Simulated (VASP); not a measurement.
# ScPt (Pmmm) in VASP: notebook

ScPt is run at these levels: PBEsol; tasks: single point.

Everything below comes from runs of VASP 6.6.1. Logs are shortened: lines on timing, memory, paths and dates and some standing lists are left out, and cuts for length are marked.

## Step 1: The cell of the first run

The structure is orthorhombic, space group Pmmm (No. 47). The conventional cell has a = 3.074 Å, b = 3.270 Å, c = 3.466 Å, α = 90.00°, β = 90.00°, γ = 90.00°. Sc (site symmetry mmm) has 8 Pt at 2.84 Å and 6 Sc at 3.07 to 3.47 Å within 3.7 Å. Pt (site symmetry mmm) has 8 Sc at 2.84 Å and 6 Pt at 3.07 to 3.47 Å within 3.7 Å.

## Step 2: Single point, PBEsol (strain -0.0600 x Voigt [1, -1, 0, 0, 0, 0])

Contents of INCAR:

```
  ALGO = Fast
  EDIFF = 1E-7
  ENCUT = 520
  GGA = PS
  ISIF = 2
  ISMEAR = 0
  LASPH = True
  LCHARG = False
  LREAL = False
  LWAVE = False
  NBANDS = 18
  NELM = 60
  PREC = Accurate
  SIGMA = 0.15
```

Contents of KPOINTS:

```
k-points
0
Gamma
  14 14 14
```

Contents of POSCAR:

```
ScPt
1.0
    3.0738000000      0.0000000000      0.0000000000
    0.0000000000      3.4662000000      0.0000000000
    0.0000000000      0.0000000000      3.2700000000
Sc Pt
1 1
Direct
    0.5000000000      0.5000000000      0.5000000000
    0.0000000000      0.0000000000      0.0000000000
```

Potentials or basis: VASP PAW PBE potentials, release 64 (Sc_sv, Pt).

Started as:

```
> cat potpaw_PBE.64/Sc_sv/POTCAR potpaw_PBE.64/Pt/POTCAR > POTCAR
> mpirun -np 1 vasp_std > vasp.out
```

OUTCAR:

```text
EDIFF = 1E-7
   ENCUT = 520
   GGA = PS
   ISIF = 2
   ISMEAR = 0
   LASPH = True
   LREAL = False
   NELM = 60
   PREC = Accurate

 ion  position               nearest neighbor table
   1  0.500  0.500  0.500-   2 2.84   2 2.84   2 2.84   2 2.84   2 2.84   2 2.84   2 2.84   2 2.84

   2  0.000  0.000  0.000-   1 2.84   1 2.84   1 2.84   1 2.84   1 2.84   1 2.84   1 2.84   1 2.84

  LATTYP: Found a simple orthorhombic cell.
 ALAT       =     3.0738000000
 B/A-ratio  =     1.0638297872
 C/A-ratio  =     1.1276595745

  Lattice vectors:

 A1 = (  -3.0738000000,   0.0000000000,   0.0000000000)
 A2 = (   0.0000000000,   0.0000000000,   3.2700000000)
 A3 = (   0.0000000000,   3.4662000000,   0.0000000000)

Analysis of symmetry for initial positions (statically):
=====================================================================
 Subroutine PRICEL returns:
 Original cell was already a primitive cell.

 Routine SETGRP: Setting up the symmetry group for a
 simple orthorhombic supercell.

 Subroutine GETGRP returns: Found  8 space group operations
 (whereof  8 operations were pure point group operations)
 out of a pool of  8 trial point group operations.

The static configuration has the point symmetry D_2h.

Analysis of symmetry for dynamics (positions and initial velocities):
=====================================================================
 Subroutine PRICEL returns:
 Original cell was already a primitive cell.

 Routine SETGRP: Setting up the symmetry group for a
 simple orthorhombic supercell.

 Subroutine GETGRP returns: Found  8 space group operations
 (whereof  8 operations were pure point group operations)
 out of a pool of  8 trial point group operations.

The dynamic configuration has the point symmetry D_2h.

 Subroutine INISYM returns: Found  8 space group operations
 (whereof  8 operations are pure point group operations),
 and found     1 'primitive' translations

----------------------------------------------------------------------------------------

                                     Primitive cell

  volume of cell :      34.8399

  direct lattice vectors                    reciprocal lattice vectors
     3.073800000  0.000000000  0.000000000     0.325330210  0.000000000  0.000000000
     0.000000000  3.466200000  0.000000000     0.000000000  0.288500375  0.000000000
     0.000000000  0.000000000  3.270000000     0.000000000  0.000000000  0.305810398

  length of vectors
     3.073800000  3.466200000  3.270000000     0.325330210  0.288500375  0.305810398

  position of ions in fractional coordinates (direct lattice)
     0.500000000  0.500000000  0.500000000
     0.000000000  0.000000000  0.000000000

  ion indices of the primitive-cell ions
   primitive index   ion index
                 1           1
                 2           2

----------------------------------------------------------------------------------------

 KPOINTS: k-points

Automatic generation of k-mesh.
 Grid dimensions read from file:
 generate k-points for:   14   14   14

 Generating k-lattice:

  Cartesian coordinates                     Fractional coordinates (reciprocal lattice)
     0.023237872  0.000000000  0.000000000     0.071428571  0.000000000  0.000000000
     0.000000000  0.020607170  0.000000000     0.000000000  0.071428571  0.000000000
     0.000000000  0.000000000  0.021843600     0.000000000  0.000000000  0.071428571

  Length of vectors
     0.023237872  0.020607170  0.021843600

  Shift w.r.t. Gamma in fractional coordinates (k-lattice)
     0.000000000  0.000000000  0.000000000

 Subroutine IBZKPT returns following result:
 ===========================================

 Found    512 irreducible k-points:

 Following reciprocal coordinates:
            Coordinates               Weight
  0.000000  0.000000  0.000000      1.000000
  0.071429  0.000000  0.000000      2.000000
  0.142857  0.000000  0.000000      2.000000
  0.214286  0.000000  0.000000      2.000000
  0.285714  0.000000  0.000000      2.000000
  0.357143  0.000000  0.000000      2.000000
[... 16 lines left out ...]
  0.428571  0.142857  0.000000      4.000000
  0.500000  0.142857  0.000000      2.000000
 [... further k-points ...]
   k-points           NKPTS =    512   k-points in BZ     NKDIM =    512   number of bands    NBANDS=     18
   number of dos      NEDOS =    301   number of ions     NIONS =      2
   total plane-waves  NPLWV =  16128
   dimension x,y,z NGX =    24 NGY =   28 NGZ =   24
   dimension x,y,z NGXF=    48 NGYF=   56 NGZF=   48
   ions per type =               1   1
   NGX,Y,Z   is equivalent  to a cutoff of  12.98, 13.43, 12.20 a.u.
   NGXF,Y,Z  is equivalent  to a cutoff of  25.96, 26.86, 24.40 a.u.
 SYSTEM =  unknown system
   PREC   = accura    normal or accurate (medium, high low for compatibility)
   ISTART =      0    job   : 0-new  1-cont  2-samecut
   ICHARG =      2    charge: 1-file 2-atom 10-const
   ISPIN  =      1    spin polarized calculation?
   LNONCOLLINEAR =      F non collinear calculations
   LSORBIT =      F    spin-orbit coupling
   LASPH  =      T    aspherical Exc in radial PAW
   ENCUT  =  520.0 eV  38.22 Ry    6.18 a.u.   5.72  6.44  6.08*2*pi/ulx,y,z
   NELM   =     60;   NELMIN=  2; NELMDL= -5     # of ELM steps
   EDIFF  = 0.1E-06   stopping-criterion for ELM
   LREAL  =      F    real-space projection
   EDIFFG = 0.1E-05   stopping-criterion for IOM
   NSW    =      0    number of steps for IOM
   IBRION =     -1    ionic relax: 0-MD 1-quasi-New 2-CG
   NFREE  =      0    steps in history (QN), initial steepest desc. (CG)
   ISIF   =      2    stress and relaxation
   ISYM   =      2    0-nonsym 1-usesym 2-fastsym
   POTIM  = 0.5000    time-step for ionic-motion
   TEBEG  =    0.0;   TEEND  =   0.0 temperature during run
   PSTRESS=    0.0 pullay stress
   NELECT =      21.0000    total number of electrons
   NUPDOWN=      -1.0000    fix difference up-down
   EMIN   =  10.00;   EMAX   =-10.00  energy-range for DOS
   EFERMI =   0.00;   METHOD = LEGACY
   ISMEAR =     0;   SIGMA  =   0.15  broadening in eV -4-tet -1-fermi 0-gaus
   EFERMI_NEDOS =   21; number of points for ismear=-14 and -15
   IALGO  =     68    algorithm
   IMIX   =      4    mixing-type and parameters
     AMIX     =   0.40;   BMIX     =  1.00
     AMIX_MAG =   1.60;   BMIX_MAG =  1.00
  volume/ion in A,a.u.               =      17.42       117.56
  Fermi-wavevector in a.u.,A,eV,Ry     =   1.382894  2.613291 26.019730  1.912396
  Thomas-Fermi vector in A             =   2.507543
   LORBIT       =      0    0 simple, 1 ext, 2 COOP (PROOUT), +10 PAW based schemes
   GGA     = PS    functional components
   LHFCALC =     F    Hartree Fock is set to
   AEXX    =    0.0000 exact exchange contribution
   IVDW    =     0    specifies the selected vdW correction
   LEPSILON=     F    determine dielectric tensor
   LRPA    =     F    only Hartree local field effects (RPA)
 non-spin polarized calculation
 RMM-DIIS sequential band-by-band and
 Gauss-broadening in eV      SIGMA  =   0.15
  energy-cutoff  :      520.00
  volume of cell :       34.84
 maximum number of plane-waves:       952
 NGX is ok and might be reduce to    24
   NGX = 11   NGY = 13   NGZ = 13

 number of electron      20.9999998 magnetization

 Free energy of the ion-electron system (eV)
  ---------------------------------------------------
  ext. energy  EPLUGINS =         0.00000000
  ---------------------------------------------------
  free energy    TOTEN  =       -15.94026992 eV

  energy without entropy =      -15.92724387  energy(sigma->0) =      -15.93375690

 E-fermi :   7.9126     XC(G=0): -12.1331

 val. band max:        7.9103162434   @ k =   0.5000   0.1429   0.4286
 cond. band min:       7.9126585267   @ k =   0.4286   0.4286   0.1429
 fundamental gap:      0.0023422833
 Fermi energy:         7.9126398395

 k-point     1 :       0.0000    0.0000    0.0000
  band No.  band energies     occupation
      1     -41.6387      2.00000
      2     -20.2891      2.00000
      3     -20.2531      2.00000
      4     -20.2021      2.00000
      5      -0.2374      2.00000
      6       2.6302      2.00000
[... 10 lines left out ...]
     17      15.1930      0.00000
     18      17.0117      0.00000

 k-point     2 :       0.0714    0.0000    0.0000
  band No.  band energies     occupation
      1     -41.6365      2.00000
      2     -20.2875      2.00000
      3     -20.2515      2.00000
      4     -20.2229      2.00000
      5      -0.1276      2.00000
      6       2.6914      2.00000
[... 10 lines left out ...]
     17      15.5489      0.00000
     18      16.4874      0.00000

 k-point     3 :       0.1429    0.0000    0.0000
  band No.  band energies     occupation
      1     -41.6303      2.00000
      2     -20.2832      2.00000
      3     -20.2806      2.00000
      4     -20.2472      2.00000
      5       0.1923      2.00000
      6       2.8212      2.00000
[... 10 lines left out ...]
     17      15.3309      0.00000
     18      16.4348      0.00000

 k-point     4 :       0.2143    0.0000    0.0000
  band No.  band energies     occupation
      1     -41.6212      2.00000
      2     -20.3631      2.00000
      3     -20.2770      2.00000
      4     -20.2409      2.00000
      5       0.6929      2.00000
      6       3.0080      2.00000
[... 375 lines left out ...]
      4     -20.2252      2.00000
      5       2.0868      2.00000
      6       3.5112      2.00000
[... 10 lines left out ...]
     17      17.0771      0.00000
     18      20.4559      0.00000

 k-point    23 :       0.4286    0.1429    0.0000
  band No.  band energies     occupation
      1     -41.5942      2.00000
      2     -20.5823      2.00000
      3     -20.2813      2.00000
      4     -20.2205      2.00000
      5       2.5117      2.00000
      6       3.6237      2.00000
[... 10 lines left out ...]
     17      17.8849      0.00000
     18      20.6689      0.00000

 k-point    24 :       0.5000    0.1429    0.0000
  band No.  band energies     occupation
      1     -41.5920      2.00000
      2     -20.6015      2.00000
      3     -20.2794      2.00000
      4     -20.2188      2.00000
      5       2.6780      2.00000
      6       3.6338      2.00000
[... 10 lines left out ...]
     17      18.2974      0.00000
     18      20.1716      0.00000

 [... further k-points ...]

------------------------ aborting loop because EDIFF is reached ----------------------------------------

  FORCE on cell =-STRESS in cart. coord.  units (eV):
  Direction    XX          YY          ZZ          XY          YZ          ZX
  --------------------------------------------------------------------------------------
  -------------------------------------------------------------------------------------
  Total        0.3403447     -0.9557250     -0.1087287      0.0000000      0.0000000      0.0000000
  in kB       15.6513779    -43.9507771     -5.0000899      0.0000000      0.0000000      0.0000000
  external PRESSURE =     -11.0998297 kB  Pullay stress =       0.0000000 kB

 VOLUME and BASIS-vectors are now :
 -----------------------------------------------------------------------------
  energy-cutoff  :      520.00
  volume of cell :       34.84
      direct lattice vectors                 reciprocal lattice vectors
     3.073800000  0.000000000  0.000000000     0.325330210  0.000000000  0.000000000
     0.000000000  3.466200000  0.000000000     0.000000000  0.288500375  0.000000000
     0.000000000  0.000000000  3.270000000     0.000000000  0.000000000  0.305810398

 POSITION                                       TOTAL-FORCE (eV/Angst)
 -----------------------------------------------------------------------------------
      1.53690      1.73310      1.63500         0.000000      0.000000      0.000000
      0.00000      0.00000      0.00000         0.000000      0.000000      0.000000
 -----------------------------------------------------------------------------------
    total drift:                                0.000000      0.000000     -0.000000

  FREE ENERGIE OF THE ION-ELECTRON SYSTEM (eV)
  ---------------------------------------------------
  free  energy   TOTEN  =       -15.9402699238 eV

  energy  without entropy=      -15.9272438680  energy(sigma->0) =      -15.93375690
```

Wall time 2.7 min (1 thread of AMD EPYC 9R45 (Zen 5), shared host); peak memory 0.39 GiB.

What came out:

```yaml
Free_energy: -15.9403 eV
Pressure: -1.1 GPa
Band_gap_on_the_k_mesh: zero (an odd number of electrons rules out a gap without spin polarisation)
```

Caveat: the cell differs from its parent crystal (strain -0.0600 x Voigt [1, -1, 0, 0, 0, 0]); the stress differs along the axes, from -4 to 2 GPa; the PAW data sets were made with another functional, which shifts forces and pressure a little; spin-orbit coupling is left out, which moves the levels of the heavy elements.

## Step 3: Single point, PBEsol (strain +0.0525 x Voigt [1, -1, 0, 0, 0, 0])

Contents of INCAR:

```
SYSTEM = ScPt
PREC = Accurate ; ENCUT = 520
EDIFF = 1E-6 ; ISMEAR = 0
SIGMA = 0.15 ; LREAL = .FALSE.
LASPH = .TRUE. ; NELM = 100
ALGO = Fast ; ISIF = 2
LWAVE = .FALSE. ; LCHARG = .FALSE.
GGA = PS ; NBANDS = 18
```

Contents of KPOINTS:

```
Automatic mesh
0
G
  14 14 14
  0 0 0
```

Contents of POSCAR:

```
ScPt
1.0
    3.4416750000      0.0000000000      0.0000000000
    0.0000000000      3.0983250000      0.0000000000
    0.0000000000      0.0000000000      3.2700000000
Sc Pt
1 1
Direct
    0.5000000000      0.5000000000      0.5000000000
    0.0000000000      0.0000000000      0.0000000000
```

Potentials or basis: VASP PAW PBE potentials, release 64 (Sc_sv, Pt).

Started as:

```
> cat potpaw_PBE.64/Sc_sv/POTCAR potpaw_PBE.64/Pt/POTCAR > POTCAR
> mpirun -np 1 vasp_std > vasp.out
```

Run time: 2.5 min. Hardware: 1 thread of AMD EPYC 9R45 (Zen 5), shared host; peak memory 0.39 GiB.

It converged, with:

| Quantity | Value |
| --- | --- |
| Free energy | -15.9487 eV |
| Pressure | -1.2 GPa |
| Band gap on the k mesh | zero (an odd number of electrons rules out a gap without spin polarisation) |

Stress tensor (GPa, compression positive):
```
-3.85  0.00  0.00
 0.00  0.75  0.00
 0.00  0.00 -0.42
```

Levels at points of the mesh, in eV from the Fermi level:
| k point | band 8 | band 9 | band 10 | band 11 | band 12 | band 13 |
| --- | --- | --- | --- | --- | --- | --- |
| (0.00, 0.00, 0.00) | -3.11 | -2.78 | -2.53 | 1.05 | 1.80 | 3.53 |
| (0.50, 0.00, 0.00) | -3.17 | -2.91 | -2.25 | -1.56 | -0.27 | 1.28 |
| (0.00, 0.50, 0.00) | -3.34 | -3.10 | -2.56 | -0.15 | 0.09 | 0.69 |
| (0.50, 0.50, 0.00) | -3.81 | -1.88 | -0.42 | 0.23 | 0.42 | 1.93 |
| (0.00, 0.00, 0.50) | -3.35 | -2.95 | -2.39 | -0.91 | -0.15 | 0.78 |
| (0.50, 0.00, 0.50) | -3.46 | -1.95 | -1.19 | -0.07 | 0.00 | 1.40 |
| (0.00, 0.50, 0.50) | -4.19 | -1.44 | -0.19 | 0.58 | 0.70 | 2.50 |
| (0.50, 0.50, 0.50) | -1.77 | -1.59 | -1.40 | -1.35 | -1.20 | 3.27 |

Caveat: the cell differs from its parent crystal (strain +0.0525 x Voigt [1, -1, 0, 0, 0, 0]); the PAW data sets were made with another functional, which shifts forces and pressure a little; spin-orbit coupling is left out, which moves the levels of the heavy elements.

## Step 4: Single point, PBEsol (strain +0.0450 x Voigt [1, -1, 0, 0, 0, 0])

Contents of INCAR:

```
SYSTEM = ScPt
ALGO = Fast ; EDIFF = 1E-6
ENCUT = 520 ; GGA = PS
ISIF = 2 ; ISMEAR = 0
LASPH = .TRUE. ; LCHARG = .TRUE.
LELF = .TRUE. ; LREAL = .FALSE.
LVHAR = .TRUE. ; LWAVE = .FALSE.
NBANDS = 18 ; NELM = 100
PREC = Accurate ; SIGMA = 0.15
```

Contents of KPOINTS:

```
k-points
0
G
  14 14 14
  0 0 0
```

Contents of POSCAR:

```
ScPt
1.0
    3.4171500000      0.0000000000      0.0000000000
    0.0000000000      3.1228500000      0.0000000000
    0.0000000000      0.0000000000      3.2700000000
Sc Pt
1 1
Direct
    0.5000000000      0.5000000000      0.5000000000
    0.0000000000      0.0000000000      0.0000000000
```

Started as:

```
> cat potpaw_PBE.64/Sc_sv/POTCAR potpaw_PBE.64/Pt/POTCAR > POTCAR
> mpirun -np 1 vasp_std > vasp.out
```

It took 2.5 min on 1 thread of AMD EPYC 9R45 (Zen 5), shared host; peak memory 0.39 GiB.

Results (log left out):

```
Free energy            : -15.9551 eV
Pressure               : -1.2 GPa
Band gap on the k mesh : zero (an odd number of electrons rules out a gap without spin polarisation)
```

Stress tensor (GPa, compression positive):
```
-3.40  0.00  0.00
 0.00  0.29  0.00
 0.00  0.00 -0.47
```

Levels at points of the mesh, in eV from the Fermi level:
```tsv
k point	band 8	band 9	band 10	band 11	band 12	band 13
(0.00, 0.00, 0.00)	-3.07	-2.80	-2.58	1.11	1.76	3.52
(0.50, 0.00, 0.00)	-3.18	-2.96	-2.28	-1.48	-0.25	1.27
(0.00, 0.50, 0.00)	-3.32	-3.14	-2.55	-0.27	0.05	0.76
(0.50, 0.50, 0.00)	-3.83	-1.83	-0.51	0.22	0.39	1.94
(0.00, 0.00, 0.50)	-3.36	-3.00	-2.41	-0.91	-0.14	0.83
(0.50, 0.00, 0.50)	-3.52	-1.88	-1.16	-0.02	0.03	1.49
(0.00, 0.50, 0.50)	-4.15	-1.46	-0.29	0.52	0.63	2.43
(0.50, 0.50, 0.50)	-1.74	-1.56	-1.40	-1.37	-1.24	3.21
```

Caveat: the cell differs from its parent crystal (strain +0.0450 x Voigt [1, -1, 0, 0, 0, 0]); the PAW data sets were made with another functional, which shifts forces and pressure a little; spin-orbit coupling is left out, which moves the levels of the heavy elements.

## Step 5: Summary

| cell | further INCAR settings | gap on the mesh (eV) | pressure (GPa) |
| --- | --- | --- | --- |
| a = 3.074, b = 3.466, c = 3.270 Å, 2 atoms | ALGO = Fast; EDIFF = 1e-07; NBANDS = 18 | none | -1.1 |
| a = 3.442, b = 3.098, c = 3.270 Å, 2 atoms | ALGO = Fast; EDIFF = 1e-06; NBANDS = 18 | none | -1.2 |
| a = 3.417, b = 3.123, c = 3.270 Å, 2 atoms | ALGO = Fast; EDIFF = 1e-06; NBANDS = 18 | none | -1.2 |

Alike in all rows: task single point; level PBEsol; potentials or basis VASP PAW PBE potentials, release 64 (Sc_sv, Pt); no spin polarisation; k mesh 14 × 14 × 14; cutoff (eV) 520; smearing gaussian 0.15 eV.

Caveats: the PAW data sets were made with another functional, which shifts forces and pressure a little; spin-orbit coupling is left out, which moves the levels of the heavy elements; the stress differs along the axes, from -4 to 2 GPa (at least some runs).

Absolute energies hang on the potentials; compare differences alone.
